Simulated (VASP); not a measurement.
Energy against volume of SrSe (rock salt). Method: PBEsol GGA, VASP's PBE PAW potentials (set 64) (plane waves; VASP 6.6.1).

| V (Å³/atom) | E (eV/atom) |
|---|---|
| 28.082 | -4.89964 |
| 28.979 | -4.91263 |
| 29.875 | -4.91666 |
| 30.771 | -4.91308 |
| 31.667 | -4.90299 |

Question: Fit a third-order Birch-Murnaghan equation of state.

Answer: 
```yaml
volume_per_atom: 29.88 Å^3/atom
bulk_modulus: 453 kbar
pressure_derivative_of_the_bulk_modulus: 4.32
lattice_constant_a: 6.206 Å
```

Measured: a 6.234 Å (computed value off by -0.4 %), as given by M J Lucero et al., Journal of Physics Condensed Matter (2012), arXiv:1111.4515. The calculation is for a static lattice, while the measured a holds thermal and zero-point effects, which are part of the difference.

The compound is SrSe in the rock salt structure. It was relaxed first.
